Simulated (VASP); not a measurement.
# BiBrO (P4/nmm) in VASP: single point with PBEsol

Aim: the single point of BiBrO with PBEsol.

All numbers are computed with VASP 6.6.1; they aren't measurements. Logs are shortened: lines on timing, memory, paths and dates and some standing lists are left out, and cuts for length are marked.

### 1 The cell of the first run

Symmetry: P4/nmm, No. 129, tetragonal system. Conventional cell: a = 3.920 Å, b = 3.920 Å, c = 8.110 Å, α = 90.00°, β = 90.00°, γ = 90.00°. Bi (site symmetry 4mm) has 4 O at 2.32 Å and 4 Br at 3.20 Å within 3.2 Å. Br (site symmetry 4mm) has 6 Bi at 3.20 to 4.08 Å and 4 O at 3.45 Å and 8 Br at 3.69 to 3.92 Å within 4.2 Å. Within 3.1 Å of O (site symmetry -4m2) lie 4 Bi at 2.32 Å and 4 O at 2.77 Å.

### 2 Single point, PBEsol

INCAR

```
SYSTEM = BiBrO
ALGO     = Normal         ! electronic algorithm
EDIFF    = 1E-6           ! SCF threshold, eV
ENCUT    = 700            ! plane-wave cutoff, eV
GGA      = PS             ! functional
GGA_COMPAT= .False.      
ISIF     = 2              ! what is computed and relaxed
ISMEAR   = 0              ! smearing method
ISYM     = -1           
LASPH    = .True.         ! aspherical terms in the spheres
LCHARG   = .False.        ! write CHGCAR
LREAL    = Auto         
LWAVE    = .False.        ! write WAVECAR
NBANDS   = 99             ! bands
NELM     = 120            ! most SCF steps
PREC     = Accurate       ! precision mode
SIGMA    = 0.1            ! smearing width, eV
```

KPOINTS

```
explicit points
2
Reciprocal
  0.25000000   0.00000000   0.25000000 2
  0.25000000   0.00000000   0.75000000 2
```

POSCAR

```
BiBrO
1.0
   -3.9200000000     -3.9200000000      0.0000000000
    0.0000000000      0.0000000000      8.1100000000
   -3.9200000000      7.8400000000      0.0000000000
Bi Br O
6 6 6
Direct
    0.5000000000      0.1530000000      0.5000000000
    0.1666666667      0.1530000000      0.8333333333
    0.8333333333      0.1530000000      0.1666666667
    0.3333333333      0.8470000000      0.1666666667
    0.0000000000      0.8470000000      0.5000000000
    0.6666666667      0.8470000000      0.8333333333
    0.5000000000      0.6500000000      0.5000000000
    0.1666666667      0.6500000000      0.8333333333
    0.8333333333      0.6500000000      0.1666666667
    0.3333333333      0.3500000000      0.1666666667
    0.0000000000      0.3500000000      0.5000000000
    0.6666666667      0.3500000000      0.8333333333
    0.6666666667      0.0000000000      0.3333333333
    0.3333333333      0.0000000000      0.6666666667
    0.0000000000      0.0000000000      0.0000000000
    0.1666666667      0.0000000000      0.3333333333
    0.8333333333      0.0000000000      0.6666666667
    0.5000000000      0.0000000000      0.0000000000
```

Potentials or basis: VASP PAW PBE potentials, release 64 (Bi_d, Br, O).

Command:

```console
cat potpaw_PBE.64/Bi_d/POTCAR potpaw_PBE.64/Br/POTCAR potpaw_PBE.64/O/POTCAR > POTCAR
mpirun -np 1 vasp_std > vasp.out
```

OUTCAR:

```text
SYSTEM = BiBrO
   EDIFF = 1E-6
   ENCUT = 700
   GGA = PS
   ISIF = 2
   ISMEAR = 0
   ISYM = -1
   LASPH = .True.
   LREAL = Auto
   NELM = 120
   PREC = Accurate

 ion  position               nearest neighbor table
   1  0.500  0.153  0.500-  16 2.32  17 2.32  13 2.32  14 2.32  10 3.20  12 3.20  11 3.20  11 3.20
                             4 3.72   6 3.72   5 3.72   5 3.72   2 3.92   3 3.92   2 3.92   3 3.92
   2  0.167  0.153  0.833-  14 2.32  17 2.32  18 2.32  15 2.32  11 3.20  12 3.20  12 3.20  10 3.20
                             5 3.72   6 3.72   6 3.72   4 3.72   1 3.92   3 3.92   1 3.92   3 3.92
   3  0.833  0.153  0.167-  13 2.32  16 2.32  18 2.32  15 2.32  11 3.20  10 3.20  10 3.20  12 3.20
                             5 3.72   4 3.72   4 3.72   6 3.72   1 3.92   1 3.92   2 3.92   2 3.92
   4  0.333  0.847  0.167-  16 2.32  15 2.32  13 2.32  18 2.32   7 3.20   9 3.20   9 3.20   8 3.20
                             1 3.72   3 3.72   3 3.72   2 3.72   5 3.92   6 3.92   5 3.92   6 3.92
   5  0.000  0.847  0.500-  13 2.32  14 2.32  16 2.32  17 2.32   8 3.20   9 3.20   7 3.20   7 3.20
                             2 3.72   3 3.72   1 3.72   1 3.72   6 3.92   4 3.92   4 3.92   6 3.92
   6  0.667  0.847  0.833-  17 2.32  15 2.32  14 2.32  18 2.32   7 3.20   8 3.20   8 3.20   9 3.20
                             1 3.72   2 3.72   2 3.72   3 3.72   5 3.92   5 3.92   4 3.92   4 3.92
   7  0.500  0.650  0.500-   4 3.20   6 3.20   5 3.20   5 3.20
   8  0.167  0.650  0.833-   5 3.20   6 3.20   6 3.20   4 3.20
   9  0.833  0.650  0.167-   5 3.20   4 3.20   4 3.20   6 3.20
  10  0.333  0.350  0.167-   1 3.20   3 3.20   3 3.20   2 3.20
  11  0.000  0.350  0.500-   2 3.20   3 3.20   1 3.20   1 3.20
  12  0.667  0.350  0.833-   1 3.20   2 3.20   2 3.20   3 3.20
  13  0.667  0.000  0.333-   3 2.32   4 2.32   5 2.32   1 2.32
  14  0.333  0.000  0.667-   2 2.32   5 2.32   6 2.32   1 2.32
  15  0.000  0.000  0.000-   4 2.32   6 2.32   2 2.32   3 2.32
  16  0.167  0.000  0.333-   4 2.32   3 2.32   1 2.32   5 2.32
  17  0.833  0.000  0.667-   6 2.32   2 2.32   1 2.32   5 2.32
  18  0.500  0.000  0.000-   2 2.32   3 2.32   4 2.32   6 2.32

IMPORTANT INFORMATION: All symmetrisations will be switched off!
NOSYMM: (Re-)initialisation of all symmetry stuff for point group C_1.

----------------------------------------------------------------------------------------

                                     Primitive cell

  volume of cell :     373.8645

  direct lattice vectors                    reciprocal lattice vectors
    -3.920000000 -3.920000000  0.000000000    -0.170068027 -0.085034014  0.000000000
     0.000000000  0.000000000  8.110000000     0.000000000  0.000000000  0.123304562
    -3.920000000  7.840000000  0.000000000    -0.085034014  0.085034014  0.000000000

  length of vectors
     5.543717165  8.110000000  8.765386472     0.190141835  0.123304562  0.120256255

  position of ions in fractional coordinates (direct lattice)
     0.500000000  0.153000000  0.500000000
     0.166666667  0.153000000  0.833333333
     0.833333333  0.153000000  0.166666667
     0.333333333  0.847000000  0.166666667
     0.000000000  0.847000000  0.500000000
     0.666666667  0.847000000  0.833333333
[... 10 lines left out ...]
     0.833333333  0.000000000  0.666666667
     0.500000000  0.000000000  0.000000000

  ion indices of the primitive-cell ions
   primitive index   ion index
                 1           1
                 2           2
                 3           3
                 4           4
                 5           5
                 6           6
[... 10 lines left out ...]
                17          17
                18          18

----------------------------------------------------------------------------------------

 KPOINTS: explicit points

Read explicit list of k-points.

 Found      2 k-points:

 Following reciprocal coordinates:
            Coordinates               Weight
  0.250000  0.000000  0.250000      0.500000
  0.250000  0.000000  0.750000      0.500000
   k-points           NKPTS =      2   k-points in BZ     NKDIM =      2   number of bands    NBANDS=     99
   number of dos      NEDOS =    301   number of ions     NIONS =     18
   total plane-waves  NPLWV = 268800
   dimension x,y,z NGX =    48 NGY =   70 NGZ =   80
   dimension x,y,z NGXF=    96 NGYF=  140 NGZF=  160
   ions per type =               6   6   6
   NGX,Y,Z   is equivalent  to a cutoff of  14.39, 14.35, 15.17 a.u.
   NGXF,Y,Z  is equivalent  to a cutoff of  28.79, 28.70, 30.35 a.u.
 SYSTEM =  BiBrO
   PREC   = accura    normal or accurate (medium, high low for compatibility)
   ISTART =      0    job   : 0-new  1-cont  2-samecut
   ICHARG =      2    charge: 1-file 2-atom 10-const
   ISPIN  =      1    spin polarized calculation?
   LNONCOLLINEAR =      F non collinear calculations
   LSORBIT =      F    spin-orbit coupling
   LASPH  =      T    aspherical Exc in radial PAW
   ENCUT  =  700.0 eV  51.45 Ry    7.17 a.u.  11.96 17.50 18.91*2*pi/ulx,y,z
   NELM   =    120;   NELMIN=  2; NELMDL= -5     # of ELM steps
   EDIFF  = 0.1E-05   stopping-criterion for ELM
   LREAL  =      T    real-space projection
   EDIFFG = 0.1E-04   stopping-criterion for IOM
   NSW    =      0    number of steps for IOM
   IBRION =     -1    ionic relax: 0-MD 1-quasi-New 2-CG
   NFREE  =      0    steps in history (QN), initial steepest desc. (CG)
   ISIF   =      2    stress and relaxation
   ISYM   =     -1    0-nonsym 1-usesym 2-fastsym
   POTIM  = 0.5000    time-step for ionic-motion
   TEBEG  =    0.0;   TEEND  =   0.0 temperature during run
   PSTRESS=    0.0 pullay stress
   NELECT =     168.0000    total number of electrons
   NUPDOWN=      -1.0000    fix difference up-down
   EMIN   =  10.00;   EMAX   =-10.00  energy-range for DOS
   EFERMI =   0.00;   METHOD = LEGACY
   ISMEAR =     0;   SIGMA  =   0.10  broadening in eV -4-tet -1-fermi 0-gaus
   EFERMI_NEDOS =   21; number of points for ismear=-14 and -15
   IALGO  =     38    algorithm
   IMIX   =      4    mixing-type and parameters
     AMIX     =   0.40;   BMIX     =  1.00
     AMIX_MAG =   1.60;   BMIX_MAG =  1.00
  volume/ion in A,a.u.               =      20.77       140.16
  Fermi-wavevector in a.u.,A,eV,Ry     =   1.253930  2.369583 21.392979  1.572340
  Thomas-Fermi vector in A             =   2.387759
   LORBIT       =      0    0 simple, 1 ext, 2 COOP (PROOUT), +10 PAW based schemes
   GGA     = PS    functional components
   LHFCALC =     F    Hartree Fock is set to
   AEXX    =    0.0000 exact exchange contribution
   IVDW    =     0    specifies the selected vdW correction
   LEPSILON=     F    determine dielectric tensor
   LRPA    =     F    only Hartree local field effects (RPA)
 non-spin polarized calculation
 Gauss-broadening in eV      SIGMA  =   0.10
  energy-cutoff  :      700.00
  volume of cell :      373.86
 maximum number of plane-waves:     15739
 NGX is ok and might be reduce to    48
   NGX = 23   NGY = 35   NGZ = 37

 number of electron     168.0000016 magnetization

 Free energy of the ion-electron system (eV)
  ---------------------------------------------------
  ext. energy  EPLUGINS =         0.00000000
  ---------------------------------------------------
  free energy    TOTEN  =       -89.57660577 eV

  energy without entropy =      -89.57660577  energy(sigma->0) =      -89.57660577

 E-fermi :   4.5052     XC(G=0): -10.2291

 val. band max:        3.9758125273   @ k =   0.2500   0.0000   0.2500
 cond. band min:       7.3634192665   @ k =   0.2500   0.0000   0.7500
 fundamental gap:      3.3876067393
 Fermi energy:         4.5051608395

 k-point     1 :       0.2500    0.0000    0.2500
  band No.  band energies     occupation
      1     -18.0951      2.00000
      2     -18.0943      2.00000
      3     -18.0832      2.00000
      4     -18.0708      2.00000
      5     -17.9766      2.00000
      6     -17.9278      2.00000
[... 88 lines left out ...]
     95       8.9266      0.00000
     96       9.1544      0.00000

 k-point     2 :       0.2500    0.0000    0.7500
  band No.  band energies     occupation
      1     -18.1020      2.00000
      2     -18.0745      2.00000
      3     -18.0722      2.00000
      4     -18.0711      2.00000
      5     -18.0299      2.00000
      6     -17.9093      2.00000
[... 88 lines left out ...]
     95       8.9290      0.00000
     96       9.0789      0.00000
 [bands above 96 left out]

------------------------ aborting loop because EDIFF is reached ----------------------------------------

  FORCE on cell =-STRESS in cart. coord.  units (eV):
  Direction    XX          YY          ZZ          XY          YZ          ZX
  --------------------------------------------------------------------------------------
  -------------------------------------------------------------------------------------
  Total       -1.4878159     -1.4846898     -1.0963939     -0.7270729     -0.0000810     -0.0000243
  in kB       -6.3759594     -6.3625625     -4.6985403     -3.1158337     -0.0003473     -0.0001043
  external PRESSURE =      -5.8123541 kB  Pullay stress =       0.0000000 kB

 VOLUME and BASIS-vectors are now :
 -----------------------------------------------------------------------------
  energy-cutoff  :      700.00
  volume of cell :      373.86
      direct lattice vectors                 reciprocal lattice vectors
    -3.920000000 -3.920000000  0.000000000    -0.170068027 -0.085034014  0.000000000
     0.000000000  0.000000000  8.110000000     0.000000000  0.000000000  0.123304562
    -3.920000000  7.840000000  0.000000000    -0.085034014  0.085034014  0.000000000

 POSITION                                       TOTAL-FORCE (eV/Angst)
 -----------------------------------------------------------------------------------
     -3.92000      1.96000      1.24083         0.000057     -0.000027      0.371555
     -3.92000      5.88000      1.24083        -0.000492      0.002010      0.372094
     -3.92000     -1.96000      1.24083         0.000423     -0.001954      0.372019
     -1.96000      0.00000      6.86917         0.000426     -0.001942     -0.372037
     -1.96000      3.92000      6.86917         0.000061     -0.000074     -0.371544
     -5.88000      3.92000      6.86917        -0.000480      0.002006     -0.372151
[... 10 lines left out ...]
     -5.88000      1.96000      0.00000        -0.000051     -0.001289      0.007496
     -1.96000     -1.96000      0.00000         0.000015     -0.000025      0.007837
 -----------------------------------------------------------------------------------
    total drift:                                0.000116      0.000007     -0.000169

  FREE ENERGIE OF THE ION-ELECTRON SYSTEM (eV)
  ---------------------------------------------------
  free  energy   TOTEN  =       -89.5766057707 eV

  energy  without entropy=      -89.5766057707  energy(sigma->0) =      -89.57660577
```

Wall time 2.5 min (1 thread of Intel Xeon 6975P-C (Granite Rapids), shared host); peak memory 0.58 GiB.

Results:

```yaml
Free_energy: -89.5766 eV
Pressure: -0.6 GPa
Largest_force: 0.372 eV/Å
Band_gap_on_the_k_mesh: 3.39 eV
```

Forces on the atoms (eV/Å):
```
Bi   0.000  0.000  0.372
Bi   0.000  0.002  0.372
Bi   0.000 -0.002  0.372
Bi   0.000 -0.002 -0.372
Bi   0.000  0.000 -0.372
Bi   0.000  0.002 -0.372
Br   0.000  0.000  0.345
Br  -0.001  0.017  0.344
Br   0.001 -0.017  0.344
Br   0.001 -0.017 -0.344
Br   0.000  0.000 -0.345
Br  -0.001  0.017 -0.344
O    0.000  0.001 -0.007
O    0.000 -0.001 -0.007
O    0.000  0.000 -0.008
O    0.000  0.001  0.007
O    0.000 -0.001  0.007
O    0.000  0.000  0.008
```

Caveat: the PAW data sets were made with another functional, which shifts forces and pressure a little; spin-orbit coupling is left out, which moves the levels of the heavy elements; a shifted mesh leaves out Γ, where band edges can lie.
